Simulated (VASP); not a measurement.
# MnTeS: structure and properties in VASP, part 3 of 7

Wanted: the relaxed cell of MnTeS and its properties. The cell is invented: it takes the structure of a Materials Project entry for TiTeS (space group 156 there), with some of its atoms replaced by other elements, volume scaled by an estimate. It may not be a known or stable phase.

VASP 6.6.1, plane waves and PAW; the level of theory is named at each step.

Still holding for the runs below: The cell holds one magnetic atom, so no antiferromagnetic order fits into it. The k-mesh is coarse for a metal.

So far, moment of the cell, from the last line of the log (μB): step 2 (full relaxation (LDA + U)) 3.57; step 3 (k-mesh 6×6×4) 3.56. The relaxed cell has a = 3.698, c = 5.347 Å (conventional setting).

### Step 4. Density, ELF and potential (LDA + U)

Level of this step: LDA, DFT+U (Mn d 6.2 eV), spin-polarised from a ferromagnetic start (one magnetic atom a cell); plane waves and PAW (Te, Mn_pv, S); invented cell (VASP).

A single point on the relaxed cell gives a clean self-consistent state, with density, ELF and potential written out.

The input, INCAR:

```
SYSTEM = MnTeS
PREC = Accurate
ENCUT = 400
EDIFF = 1E-06
NELM = 100
ISMEAR = 0
SIGMA = 0.05
LREAL = .FALSE.
ALGO = Normal
GGA = CA
ISPIN = 2
MAGMOM = 0 4 0
LDAU = .TRUE.
LDAUTYPE = 2
LDAUL = -1 2 -1
LDAUU = 0 6.2 0
LDAUJ = 0 0 0
LDAUPRINT = 1
LASPH = .TRUE.
LMAXMIX = 4
LORBIT = 11
LWAVE = .FALSE.
LCHARG = .TRUE.
ISIF = 2
LELF = .TRUE.
LVHAR = .TRUE.
```

The input, POSCAR:

```
MnTeS
1.0
    3.6976677078      0.0000000101      0.0000000000
   -1.8488333341      3.2022737419      0.0000000000
    0.0000000000      0.0000000000      5.3471996213
Te Mn S
1 1 1
Direct
    0.0000000000      0.0000000000      0.7013717604
    0.3333333300      0.6666666700      0.0400267310
    0.6666666700      0.3333333300      0.2586005086
```

The input, KPOINTS:

```
Automatic mesh
0
Gamma
6 6 4
0 0 0
```

Potentials, in the order of the species: Te, Mn_pv and S (LDA family, release 64).

Run with:

```
$ mpirun -np 1 vasp_std
```

Log:

```text
[... set-up lines as in an earlier step ...]
 entering main loop
       N       E                     dE             d eps       ncg     rms          rms(c)
DAV:   1     0.144920049264E+03    0.14492E+03   -0.11829E+04  1960   0.110E+03
DAV:   2    -0.587139209797E+01   -0.15079E+03   -0.14705E+03  1842   0.280E+02
DAV:   3    -0.154194223687E+02   -0.95480E+01   -0.91915E+01  1968   0.720E+01
DAV:   4    -0.156220537523E+02   -0.20263E+00   -0.20212E+00  1974   0.108E+01
DAV:   5    -0.156258697767E+02   -0.38160E-02   -0.38156E-02  2058   0.162E+00    0.148E+01
DAV:   6    -0.171569784837E+02   -0.15311E+01   -0.57418E+01  1886   0.681E+01    0.231E+01
DAV:   7    -0.156071641647E+02    0.15498E+01   -0.12438E+01  1926   0.357E+01    0.833E+00
DAV:   8    -0.158567626964E+02   -0.24960E+00   -0.16186E+00  2238   0.941E+00    0.517E+00
DAV:   9    -0.157788212404E+02    0.77941E-01   -0.60476E-01  2330   0.717E+00    0.293E+00
DAV:  10    -0.158623080332E+02   -0.83487E-01   -0.10613E-01  2118   0.356E+00    0.146E+00
DAV:  11    -0.158746247014E+02   -0.12317E-01   -0.35989E-02  2260   0.138E+00    0.577E-01
DAV:  12    -0.158754433761E+02   -0.81867E-03   -0.43770E-03  2078   0.516E-01    0.195E-01
DAV:  13    -0.158754700812E+02   -0.26705E-04   -0.55394E-04  2058   0.204E-01    0.105E-01
DAV:  14    -0.158754961175E+02   -0.26036E-04   -0.12016E-04  2138   0.911E-02    0.342E-02
DAV:  15    -0.158754948179E+02    0.12996E-05   -0.10919E-05  2018   0.283E-02    0.201E-02
DAV:  16    -0.158754967235E+02   -0.19056E-05   -0.91965E-06  1528   0.272E-02    0.830E-03
DAV:  17    -0.158754967944E+02   -0.70887E-07   -0.15936E-06  1266   0.869E-03
   1 F= -.15875497E+02 E0= -.15874851E+02  d E =-.129073E-02  mag=     3.5605
```

Wall time 19 s (1 MPI rank of Intel Xeon 6975P-C (Granite Rapids), shared host); peak memory 0.16 GiB.

OUTCAR, selected parts (step 4):

```text
  LATTYP: Found a hexagonal cell.
 ALAT       =     3.6976677078
 C/A-ratio  =     1.4461006353

The static configuration has the point symmetry C_3v.

 Found     24 irreducible k-points:

   dimension x,y,z NGX =    24 NGY =   24 NGZ =   36
   dimension x,y,z NGXF=    48 NGYF=   48 NGZF=   72

   ENCUT  =  400.0 eV  29.40 Ry    5.42 a.u.   6.03  6.03  8.72*2*pi/ulx,y,z

   NELECT =      25.0000    total number of electrons

atom =   2  type =  2  l = 2

 onsite density matrix

spin component  1

  0.9221 -0.0000 -0.0000  0.0186  0.0000
 -0.0000  0.9031 -0.0000  0.0000  0.0186
 -0.0000 -0.0000  0.9304 -0.0000 -0.0000
  0.0186  0.0000 -0.0000  0.9031  0.0000
  0.0000  0.0186 -0.0000  0.0000  0.9221

spin component  2

  0.0672  0.0000 -0.0000 -0.0541  0.0000
  0.0000  0.1005  0.0000  0.0000 -0.0541
 -0.0000  0.0000  0.0287  0.0000 -0.0000
 -0.0541  0.0000  0.0000  0.1005 -0.0000
  0.0000 -0.0541 -0.0000 -0.0000  0.0672

 occupancies and eigenvectors

  o =  0.0273  v =  0.0000  0.0000  0.0000  0.0000  0.0000  0.3485 -0.5355 -0.0000  0.2574 -0.7250      0.0000  0.0000  0.0000  0.0000  0.0000  0.0000  0.0000  0.0000  0.0000  0.0000
  o =  0.0273  v =  0.0000  0.0000  0.0000  0.0000  0.0000 -0.7250 -0.2574 -0.0000 -0.5355 -0.3485      0.0000  0.0000  0.0000  0.0000  0.0000  0.0000  0.0000  0.0000  0.0000  0.0000
  o =  0.0287  v =  0.0000  0.0000  0.0000  0.0000  0.0000  0.0000  0.0000 -1.0000  0.0000  0.0000      0.0000  0.0000  0.0000  0.0000  0.0000  0.0000  0.0000  0.0000  0.0000  0.0000
  o =  0.1404  v =  0.0000  0.0000  0.0000  0.0000  0.0000  0.2574  0.7250  0.0000 -0.3485 -0.5355      0.0000  0.0000  0.0000  0.0000  0.0000  0.0000  0.0000  0.0000  0.0000  0.0000
  o =  0.1404  v =  0.0000  0.0000  0.0000  0.0000  0.0000 -0.5355  0.3485  0.0000  0.7250 -0.2574      0.0000  0.0000  0.0000  0.0000  0.0000  0.0000  0.0000  0.0000  0.0000  0.0000
  o =  0.8917  v = -0.2260 -0.7689  0.0000  0.3696  0.4702  0.0000  0.0000  0.0000  0.0000  0.0000      0.0000  0.0000  0.0000  0.0000  0.0000  0.0000  0.0000  0.0000  0.0000  0.0000
  o =  0.8917  v = -0.4702  0.3696 -0.0000  0.7689 -0.2260  0.0000  0.0000  0.0000  0.0000  0.0000      0.0000  0.0000  0.0000  0.0000  0.0000  0.0000  0.0000  0.0000  0.0000  0.0000
  o =  0.9304  v = -0.0000 -0.0000 -1.0000 -0.0000 -0.0000  0.0000  0.0000  0.0000  0.0000  0.0000      0.0000  0.0000  0.0000  0.0000  0.0000  0.0000  0.0000  0.0000  0.0000  0.0000
  o =  0.9335  v =  0.3696 -0.4702  0.0000  0.2261 -0.7689  0.0000  0.0000  0.0000  0.0000  0.0000      0.0000  0.0000  0.0000  0.0000  0.0000  0.0000  0.0000  0.0000  0.0000  0.0000
  o =  0.9335  v =  0.7689  0.2261 -0.0001  0.4702  0.3696  0.0000  0.0000  0.0000  0.0000  0.0000      0.0000  0.0000  0.0000  0.0000  0.0000  0.0000  0.0000  0.0000  0.0000  0.0000

 E-fermi :   6.4844

 spin component 1
 k-point     1 :       0.0000    0.0000    0.0000
  band No.  band energies     occupation
    ...
      9       1.4264      1.00000
     10       1.4264      1.00000
     11       2.3723      1.00000
     12       6.3327      0.99999
     13       6.3327      0.99999
     14       7.8292      0.00000
     15       7.8292      0.00000
     16       8.0517      0.00000
     17      10.4779      0.00000
     18      12.6536      0.00000

 k-point     2 :       0.1667    0.0000    0.0000
  band No.  band energies     occupation
    ...
     10       1.4425      1.00000
     11       2.4394      1.00000
     12       4.7402      1.00000
     13       5.6954      1.00000
     14       6.3965      0.99357
     15       7.9655      0.00000
     16       8.0554      0.00000
     17      11.5315      0.00000
     18      12.8860      0.00000

 k-point     3 :       0.3333    0.0000    0.0000
  band No.  band energies     occupation
    ...
     10       1.5551      1.00000
     11       2.6281      1.00000
     12       3.1370      1.00000
     13       4.5285      1.00000
     14       4.7418      1.00000
     15       6.9341      0.00000
     16       7.9468      0.00000
     17      11.1196      0.00000
     18      12.5488      0.00000

 k-point     4 :       0.5000    0.0000    0.0000
  band No.  band energies     occupation
    ...
     11       2.8535      1.00000
     12       3.2194      1.00000
     13       3.6007      1.00000
     14       4.3063      1.00000
     15       5.8755      1.00000
     16       7.8922      0.00000
     17      10.7972      0.00000
     18      12.0391      0.00000

  Total       -0.0092601     -0.0092601     -0.0430315     -0.0000000      0.0000000     -0.0000000
  in kB       -0.2343219     -0.2343219     -1.0888897     -0.0000000      0.0000000     -0.0000000
  external PRESSURE =      -0.5191778 kB  Pullay stress =       0.0000000 kB

  energy-cutoff  :      400.00
  volume of cell :       63.32
      direct lattice vectors                 reciprocal lattice vectors
     3.697667708  0.000000010  0.000000000     0.270440742  0.156139012  0.000000000
    -1.848833334  3.202273742  0.000000000    -0.000000001  0.312278112  0.000000000
     0.000000000  0.000000000  5.347199621     0.000000000  0.000000000  0.187013777

 POSITION                                       TOTAL-FORCE (eV/Angst)
 -----------------------------------------------------------------------------------
      0.00000      0.00000      3.75037         0.000000     -0.000000     -0.007970
      0.00000      2.13485      0.21403        -0.000000      0.000000      0.005624
      1.84883      1.06742      1.38279        -0.000000     -0.000000      0.002346
 -----------------------------------------------------------------------------------
    total drift:                                0.000005     -0.000004     -0.000487

  FREE ENERGIE OF THE ION-ELECTRON SYSTEM (eV)
  ---------------------------------------------------
  free  energy   TOTEN  =       -15.8754967944 eV

  energy  without entropy=      -15.8742060690  energy(sigma->0) =      -15.87485143

 magnetization (x)
# of ion       s       p       d       tot
------------------------------------------
    1       -0.004  -0.377  -0.001  -0.381
    2        0.033   0.027   4.208   4.268
    3       -0.001  -0.189   0.000  -0.190
--------------------------------------------------
tot          0.028  -0.538   4.207   3.697

[... 3 parts as in an earlier step ...]

[... 11 further parts left out ...]
```

With spin, VASP writes an ELF for each channel.

This step gave:

```yaml
scf_cycles: 17
energy_at_zero_smearing: -15.87 eV
pressure: -0.05192 GPa
```

Valence electrons inside each PAW sphere by angular momentum. Sphere charges, by row:

| atom | s (e) | p (e) | d (e) | tot (e) |
| --- | --- | --- | --- | --- |
| Te1 | 1.425 | 1.87 | 0.044 | 3.339 |
| Mn2 | 0.287 | 6.251 | 4.924 | 11.46 |
| S3 | 1.355 | 2.335 | 0 | 3.69 |

Spin density in the ac plane at fractional y = 0.000, with atoms of Te within 0.2 Å of it.

Ten even steps from '_' (-6.63 × 1e-2 e/Å³) to '@' (9.97 × 1e-2 e/Å³), each cell a mean:
```
....::--==**##%%##++==--::..
____..::--==++**++==--::..__
______..::--======--::..____
::..____..::------::..____::
**==..__..::------::..__::++
@@**::__..::------::..__--##
**==..__..::------::..__::++
::..____..::------::..____..
______..::----------::..____
__....::--------------::..__
::::::------------------::::
----------------------------
----------------------------
----------------------------
====--------------------====
--========----------========
--========================--
----====++**####**++++====--
------==++##%%@@%%**++==----
::----==++##@@@@%%**++==----
```
Columns run along a (3.7 Å), rows up along c (5.3 Å). Atoms in or near the plane, at fractional coordinates: Te at (0.00, 0.70).

ELF of down spins in the ac plane at fractional y = 0.000, with atoms of Te within 0.2 Å of it. It is the smooth field of the valence electrons, not physical close to the nuclei.

Ten even steps from '_' (0.02) to '@' (0.89), each cell a mean:
```
######++--..______::==**####
%%%%%%%%**--..__..==**%%%%%%
%%%%@@@@%%++::..--**%%@@@@%%
##%%@@@@@@##--::==##@@@@%%%%
++##%%@@@@##--::==%%@@@@%%**
++**%%@@@@##--::==%%@@@@%%**
####@@@@@@**::..--##@@@@%%##
@@@@@@@@%%++....::**@@@@@@@@
@@@@@@@@##--..__..==##@@@@@@
@@@@%%**--..______::==##@@@@
%%##++--......::......==**##
----......--++++==::....::--
______..--**##%%##++::..____
______::++##@@@@%%##==..____
______--**%%@@@@@@%%**::____
____..--**%%@@@@@@%%**::____
____..::++##%%%%%%##++::____
______..--==========::..____
............................
====--::..________....::--==
```
Columns run along a (3.7 Å), rows up along c (5.3 Å). Atoms in or near the plane, at fractional coordinates: Te at (0.00, 0.70).

Valence density in the ac plane at fractional y = 0.000, with atoms of Te within 0.2 Å of it. It is the smooth field of the valence electrons, not physical close to the nuclei.

Ten even steps from '0' (-0.38 e/Å³) to '9' (0.52 e/Å³), each cell a mean:
```
66666666666666
88776655566778
99987655567899
78998655568998
35898655678984
03798655579962
25898655568984
78997655567998
99986555556899
88765555556778
66655555555566
55555566655555
44555677665554
44556788766544
44556799876544
44556799876544
44556789876544
44556788766554
55556677765555
55555667665555
```
Columns run along a (3.7 Å), rows up along c (5.3 Å). Atoms in or near the plane, at fractional coordinates: Te at (0.00, 0.70).

In this run the pressure is -0.05 GPa, small enough to go on.

[end of part 3 of 7]

[Lines on the potential files, build, host, timing and source positions are cut from VASP's logs without a mark.]

[Logs are printed without paths, hosts, clocks, repeated set-up lines and the standing remarks that a program may print on its own settings, such as how far it seeks lower states.]

[Hosts, paths, dates, database ids (printed as entryN), source tags and the programs' standing remarks are cut or masked in the printed files.]

[A measured line is paired with the nearest computed mode of its activity, which favours agreement.]

[In band tables of VASP the shares of atoms and orbitals are scaled to a sum of 1 inside the atoms' spheres.]
